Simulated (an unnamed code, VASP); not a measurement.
## Hf (Hafnium) in two plane-wave programs

Aim: how closely do two programs agree when they are given the same cell, functional and k mesh? The structure shown comes from an earlier run, which isn't shown and may have moved the atoms alone.

Main program and level: unnamed code; plane waves, with VASP 6.6.1 beside it; LDA.

## 1. Set-up

It takes space group P6_3/mmc (No. 194, hexagonal). Conventional cell: a = 3.118 Å, b = 3.118 Å, c = 4.947 Å, α = 90.00°, β = 90.00°, γ = 120.00°. Nearest to Hf lie 12 Hf at 3.06 to 3.12 Å.

Coordinates:

```cif
data_structure
_symmetry_space_group_name_H-M 'P 1'
_symmetry_Int_Tables_number 1
_cell_length_a 3.1179
_cell_length_b 3.1179
_cell_length_c 4.9471
_cell_angle_alpha 90.000
_cell_angle_beta 90.000
_cell_angle_gamma 120.000
_cell_volume 41.65
loop_
_atom_site_label
_atom_site_type_symbol
_atom_site_fract_x
_atom_site_fract_y
_atom_site_fract_z
_atom_site_occupancy
Hf1 Hf 0.33333 0.66667 0.25000 1
Hf2 Hf 0.66667 0.33333 0.75000 1
```

## 2. The unnamed code: elastic constants, LDA

The unnamed code runs on its default PAW (the set named soft_2) files.

Elastic constants are differences of stresses under small strains, so they test the stress and the mesh.

input.yaml

```yaml
crystal:
  lattice:
    - [3.1178684416, 0.0, 0.0]
    - [-1.5589342208, 2.7001532761, 0.0]
    - [0.0, 0.0, 4.9471494759]
  atoms:
    - { symbol: Hf, position: [0.3333333333, 0.6666666667, 0.25] }
    - { symbol: Hf, position: [0.6666666667, 0.3333333333, 0.75] }
kpoints:
  mp_grid: { grid: [12, 12, 8] }
hamiltonian:
  xc: lda
scf:
  occupations: { method: gaussian, width: 0.1 }
output:
  forces: true
  stress: true
  eigenvalues: true
elastic:
  mode: relaxed_ion
  stencil: two_point
```

Launch:

```sh
> dft run input.yaml --threads 4 --pin off --max-ram 8192MiB --backend cpu --events-out ev --progress --plain --runs-dir out
```

Numbers of over 12 decimals in the logs are rounded to 6 here.

The log of the run:

```text
Engine: dft, aarch64-unknown-linux-gnu
Pseudopotentials: kind: paw
Pseudopotential: Hf, paw, valence charge 26, recommended cutoff 420 eV (normal), Hf.paw
Functional definition: SPW92
  exchange = slater_x
  correlation = pw_c
Crystal: 2 atoms, lattice volume = 41.649 Å³
Basis set: ecut = 420 eV, 809 PW (Γ)
Bands: 32, of which v1, the nominal top of the filled ones, is band 26 counted from 1 (25 counted from 0)
Symmetry: 24 space group operations
Space group: P63/mmc (ITA 194), of the structure as read, at distance tolerance 3.5e-5 Å
k-points: 95 of 1152
Non-local potential: Hf, projectors of the file, l = 0: 3, l = 1: 2, l = 2: 2, l = 3: 3
PAW form: soft (Blöchl's): semilocal exchange-correlation on the pseudo side does not see the compensation charge
PAW frozen core: Hf, regenerated for the run's functional, and the local potential with it (the file was generated under x = pbe(κ = 0.804, μ = 0.219515), c = pbe(β = 0.066725))
PAW one-centre angular grid: Hf, 590 points (default); XC on 64 Gauss nodes
Initial density: superposition of atomic densities (neutral atoms: chi_scale 0, normalization atom), corrected by the library's trained network
Initial wavefunctions: pseudopotential atomic-orbital guess
Functional: x = slater, c = lda
SCF iter   1: F=—  HF=-30953.718810 eV  |F-HF|=—  |Δ(HF+E_count)|=         —  Δρ=4.36e-3  dr2=2.25e-3  ethr=1.77e-3  ⟨swp⟩=4.5  Hψ=9997  notcnv=0
preconditioner: auto → Kerker (q_TF=auto, 2.831 Å⁻¹)  [metal: Δε(μ)=0.023 eV  Ē_g=17.623 eV  σ=0.100 eV  W_gap=0.13  n_scr=22 (ndim 8)  ℏωp=39.9 eV  f_vac=0.000  D(μ)=1.48/eV (n_scr^D=8)]
SCF iter   2: F=—  HF=-30953.718691 eV  |F-HF|=—  |Δ(HF+E_count)|=   1.19e-4  Δρ=2.56e-3  dr2=8.63e-4  ethr=4.32e-6  ⟨swp⟩=2.0  Hψ=5662  notcnv=0
SCF iter   3: F=—  HF=-30953.718822 eV  |F-HF|=—  |Δ(HF+E_count)|=   1.31e-4  Δρ=1.04e-3  dr2=2.09e-4  ethr=1.66e-6  ⟨swp⟩=2.0  Hψ=4281  notcnv=0
SCF iter   4: F=—  HF=-30953.718814 eV  |F-HF|=—  |Δ(HF+E_count)|=   8.10e-6  Δρ=2.00e-4  dr2=1.41e-5  ethr=4.01e-7  ⟨swp⟩=2.0  Hψ=4608  notcnv=0
SCF iter   5: F=—  HF=-30953.718805 eV  |F-HF|=—  |Δ(HF+E_count)|=   8.45e-6  Δρ=2.71e-5  dr2=3.21e-7  ethr=2.71e-8  ⟨swp⟩=2.1  Hψ=5160  notcnv=0
SCF iter   6: F=—  HF=-30953.718802 eV  |F-HF|=—  |Δ(HF+E_count)|=   3.41e-6  Δρ=8.54e-6  dr2=2.01e-8  ethr=6.17e-10  ⟨swp⟩=2.1  Hψ=5444  notcnv=0
SCF iter   7: F=—  HF=-30953.718802 eV  |F-HF|=—  |Δ(HF+E_count)|=   9.19e-9  Δρ=1.61e-6  dr2=8.81e-10  ethr=3.86e-11  ⟨swp⟩=2.1  Hψ=5413  notcnv=0
SCF iter   8: F=—  HF=-30953.718802 eV  |F-HF|=—  |Δ(HF+E_count)|=  7.28e-10  Δρ=7.02e-7  dr2=2.22e-10  ethr=1.69e-12  ⟨swp⟩=2.1  Hψ=5270  notcnv=0
SCF iter   9: F=—  HF=-30953.718802 eV  |F-HF|=—  |Δ(HF+E_count)|=  1.71e-10  Δρ=1.11e-7  dr2=5.38e-12  ethr=4.27e-13 (applied; sched 1.00e-12)  ⟨swp⟩=2.0  Hψ=4629  notcnv=0
SCF iter  10: F=—  HF=-30953.718802 eV  |F-HF|=—  |Δ(HF+E_count)|=  3.64e-12  Δρ=2.22e-8  dr2=1.58e-13  ethr=1.04e-14 (applied; sched 1.00e-12)  ⟨swp⟩=2.4  Hψ=5472  notcnv=0  defer=102
[...]
SCF 1 converged in 11 iterations: F = -30953.718802 eV  dr2 = 4.18e-15
  greatest PAW one-centre occupation: 0.998 electrons in one spin orbital (limit 2), on the Hf atom at site 1 (counted from 0), in its partial waves of l = 3
Crystal: 2 atoms, lattice volume = 41.565 Å³
Symmetry: 8 space group operations
k-points: 215 of 1152
Initial density: handed on by an earlier stage of this run
Initial wavefunctions: pseudopotential atomic-orbital guess (no wavefunctions were taken with the density)
[...]
preconditioner: auto → Kerker (q_TF=auto, 2.832 Å⁻¹)  [metal: Δε(μ)=0.011 eV  Ē_g=17.492 eV  σ=0.100 eV  W_gap=0.06  n_scr=22 (ndim 8)  ℏωp=39.9 eV  f_vac=0.000  D(μ)=1.47/eV (n_scr^D=8)]
[...]
SCF 12 converged in 9 iterations: F = -30953.718778 eV  dr2 = 8.82e-14
relax step   1: F+E_penalty+E_count = -30953.71877754 eV  Δ(F+E_penalty+E_count) = +0.000e0 eV  max|allowed force component| = 1.672e-5 eV/Å  Δτ_max = 0.0000 Å  (9 SCF iters, accepted)
[...]
preconditioner: auto → Kerker (q_TF=auto, 2.831 Å⁻¹)  [metal: Δε(μ)=0.003 eV  Ē_g=17.604 eV  σ=0.100 eV  W_gap=0.02  n_scr=22 (ndim 8)  ℏωp=39.9 eV  f_vac=0.000  D(μ)=1.48/eV (n_scr^D=8)]
[...]
SCF 13 converged in 2 iterations: F = -30953.718778 eV  dr2 = 4.24e-14
[...]
SCF iter   3: F=—  HF=-30953.718777 eV  |F-HF|=—  |Δ(HF+E_count)|=   7.14e-4  Δρ=2.09e-4  dr2=9.54e-6  ethr=2.86e-6  ⟨swp⟩=2.0  Hψ=18475  notcnv=0
SCF iter   4: F=—  HF=-30953.718776 eV  |F-HF|=—  |Δ(HF+E_count)|=   3.28e-7  Δρ=3.19e-5  dr2=4.01e-7  ethr=1.83e-8  ⟨swp⟩=2.3  Hψ=17768  notcnv=0
SCF iter   5: F=—  HF=-30953.718778 eV  |F-HF|=—  |Δ(HF+E_count)|=   1.44e-6  Δρ=1.94e-5  dr2=1.14e-7  ethr=7.72e-10  ⟨swp⟩=2.0  Hψ=18687  notcnv=0
SCF iter   6: F=—  HF=-30953.718778 eV  |F-HF|=—  |Δ(HF+E_count)|=   2.68e-7  Δρ=4.79e-6  dr2=5.40e-9  ethr=2.19e-10  ⟨swp⟩=2.1  Hψ=18739  notcnv=0
SCF iter   7: F=—  HF=-30953.718778 eV  |F-HF|=—  |Δ(HF+E_count)|=  6.08e-10  Δρ=6.72e-7  dr2=1.00e-10  ethr=1.04e-11  ⟨swp⟩=2.1  Hψ=16627  notcnv=0
SCF iter   8: F=—  HF=-30953.718778 eV  |F-HF|=—  |Δ(HF+E_count)|=  1.82e-11  Δρ=9.28e-8  dr2=2.33e-12  ethr=1.93e-13 (applied; sched 1.00e-12)  ⟨swp⟩=2.2  Hψ=14898  notcnv=0
SCF iter   9: F=-30953.718778 eV  HF=-30953.718778 eV  |F-HF|=3.64e-12  |Δ(HF+E_count)|=    0.00e0  Δρ=1.81e-8  dr2=8.80e-14  ethr=1.00e-12  ⟨swp⟩=3.8  Hψ=45587  notcnv=0
SCF 14 converged in 9 iterations: F = -30953.718778 eV  dr2 = 8.80e-14
relax step   1: F+E_penalty+E_count = -30953.71877754 eV  Δ(F+E_penalty+E_count) = +0.000e0 eV  max|allowed force component| = 1.672e-5 eV/Å  Δτ_max = 0.0000 Å  (9 SCF iters, accepted)
iter 1 solved again at ethr=1.00e-12 eV; its pass at ethr=3.10e-3 eV (dr2=9.40e-14 eV) is discarded
SCF iter   1: F=—  HF=-30953.718778 eV  |F-HF|=—  |Δ(HF+E_count)|=         —  Δρ=1.81e-8  dr2=8.79e-14  ethr=1.00e-12  ⟨swp⟩=2.2  Hψ=42791  notcnv=0
SCF iter   2: F=-30953.718778 eV  HF=-30953.718778 eV  |F-HF|=3.64e-12  |Δ(HF+E_count)|=  1.09e-11  Δρ=1.25e-8  dr2=4.21e-14  ethr=1.00e-12  ⟨swp⟩=5.2  Hψ=38937  notcnv=0
SCF 15 converged in 2 iterations: F = -30953.718778 eV  dr2 = 4.21e-14
SCF converged after 11 iterations
Free energy (F): -30953.718802 eV
Harris-Foulkes:  -30953.718802 eV  (|F-HF|=7.28e-12)
Internal energy: -30953.711415 eV  (E = F + TS)
E sigma→0 (E₀):  -30953.715108 eV
Entropy (-TS):   -0.007387 eV (-3.693 meV/atom)
Fermi energy:    21.187987 eV
--- Per-component energies (eV) ---
  E_band       = 144.266829
  E_kinetic    = 855.166876
  E_local      = -9787.330547  (includes V_loc(G=0)·N_el)
  E_nonlocal   = -2465.060339
  E_hartree    = 4626.333776
  E_xc         = -597.150687
  E_vxc        = -535.676099  (∫ρ·V_xc dr)
  E_paw        = -13373.128209  (= ΣΔE_a)
  E_vpaw       = 2824.499388  (= ΣTr[D̂ρ^β])
  E_aug_tail   = -0.000003  (compensation charges beyond the density's cutoff)
  E_ewald      = -10217.456767
  E_core_change = 4.914485  (= ΣΔE_core)
  E_smearing   = -0.007387  (= −TS)
  E_closure    = 0.000000  (closes the sum)
  Σ components = -30953.718802   (vs F -30953.718802, Δ=0.00e0)
--- Forces (eV/Å), atoms counted from 1 ---
  atom   1  Hf    -0.00000000    -0.00000000     0.00000000
  atom   2  Hf     0.00000000     0.00000000    -0.00000000
  max |Σ_I F_I| component: 0.00e0 eV/Å
--- Stress (GPa, compression-positive) ---
        0.011105       0.000000      -0.000000
        0.000000       0.011105       0.000000
       -0.000000       0.000000       0.008416
  P = ⅓ Tr σ = 0.0102 GPa (0.102 kbar)
--- Band table (eV; the first three rows and the last of 95) ---
  k-point 0: bands = [... 22 lower, 13.5910, 17.2210, 22.1921, 22.2958, 22.2958, 22.5698, 23.1804, 23.1804, ... 2 higher]
  k-point 1: bands = [... 22 lower, 13.7477, 17.1685, 21.9345, 22.2078, 22.2078, 22.4388, 23.0524, 23.0524, ... 2 higher]
  k-point 2: bands = [... 22 lower, 14.1985, 16.9469, 21.4424, 22.0813, 22.0813, 22.0909, 22.7523, 22.7523, ... 2 higher]
  k-point 94: bands = [... 22 lower, 19.2484, 19.2484, 19.6414, 19.6414, 21.0937, 21.0937, 23.7445, 23.7445, ... 2 higher]
--- Elastic constants: 3 strain directions × 2 members + reference (group order 24) ---
  dense FFT box of the reference and of every strained cell: 24×24×36
  strains applied: 11, 33, 23; error gains: componentwise 1.00 (the most a stress slope's error grows in a printed constant), spectral 1.41 (1 for all six strains in a standard setting)
  C = ∂σ_k/∂η_j (tension-positive GPa; Voigt order 11 22 33 23 13 12):
       186.718     91.667     79.623      0.000      0.000     -0.000
        91.667    186.718     79.623      0.000      0.000     -0.000
        79.632     79.632    212.982      0.000      0.000     -0.000
        -0.000      0.000     -0.000     46.949      0.000      0.000
        -0.000      0.000     -0.000      0.000     46.949      0.000
        -0.000     -0.000     -0.000      0.000     -0.000     47.526
  reference stress σ⁰ (GPa):     -0.011     -0.011     -0.008     -0.000      0.000     -0.000
  C* (energy form; C + prestress term) asymmetry max|C*_kj − C*_jk| = 1.225e-2 GPa — a small one proves nothing (zero by symmetry where the batch's group is 432, −43m or m−3m); a large one is finite-difference/SCF noise where every solve meets its electron count
  moduli (Voigt/Reuss/Hill, GPa): K = 120.92/120.80/120.86   G = 50.65/49.88/50.26   E = 132.43   ν = 0.317
  mechanically stable: yes (min eigenvalue of sym C = 46.95 GPa)
  strain η (Voigt 11):  stress-route row diagonal C_11 = 186.72 GPa, energy-path curvature d²(F+E_count+ΔE)/dδ²/Ω₀ = 186.69 GPa
         δ    σ_11 (GPa)             F (eV)   n_scf  n_hpsi   n_pw
    -2.000e-3      -0.3880      -30953.7186991       2   59481    824   relax 3 steps, max|allowed force component| 2.31e-6 eV/Å
     2.000e-3       0.3588      -30953.7187104       2   59657    832   relax 3 steps, max|allowed force component| 7.43e-8 eV/Å
  strain η (Voigt 33):  stress-route row diagonal C_33 = 212.98 GPa, energy-path curvature d²(F+E_count+ΔE)/dδ²/Ω₀ = 213.01 GPa
         δ    σ_33 (GPa)             F (eV)   n_scf  n_hpsi   n_pw
    -2.000e-3      -0.4371      -30953.7186877       8   61449    823   relax 0 steps, max|allowed force component| 1.48e-16 eV/Å
     2.000e-3       0.4148      -30953.7186957       6   46747    830   relax 0 steps, max|allowed force component| 1.48e-16 eV/Å
  strain η (Voigt 23):  stress-route row diagonal C_44 = 46.95 GPa, energy-path curvature d²(F+E_count+ΔE)/dδ²/Ω₀ = 46.97 GPa
         δ    σ_23 (GPa)             F (eV)   n_scf  n_hpsi   n_pw
    -2.000e-3      -0.0939      -30953.7187775       2   88649    825   relax 1 steps, max|allowed force component| 1.67e-5 eV/Å
     2.000e-3       0.0939      -30953.7187775       2   88722    825   relax 1 steps, max|allowed force component| 1.67e-5 eV/Å
```

Elapsed: 51 s, on 4 threads of Arm Neoverse V1, shared host; peak memory 0.63 GiB.

In the SCF lines HF is the Harris–Foulkes energy and dr2 the Hartree energy of the density residual, in eV; the loop may stop once dr2 is under the threshold and the program's other checks hold. Hψ counts applications of the Hamiltonian.

(Continued in part 2 of 2.)

[Lines on the potential files, build, host, timing and source positions are cut from VASP's logs without a mark.]

[Logs are printed without paths, hosts, clocks, repeated set-up lines and the standing remarks that a program may print on its own settings, such as how far it seeks lower states.]

[Hosts, paths, dates, database ids (printed as entryN), source tags and the programs' standing remarks are cut or masked in the printed files.]

[VASP runs that did not converge can be left out without a line of their own.]
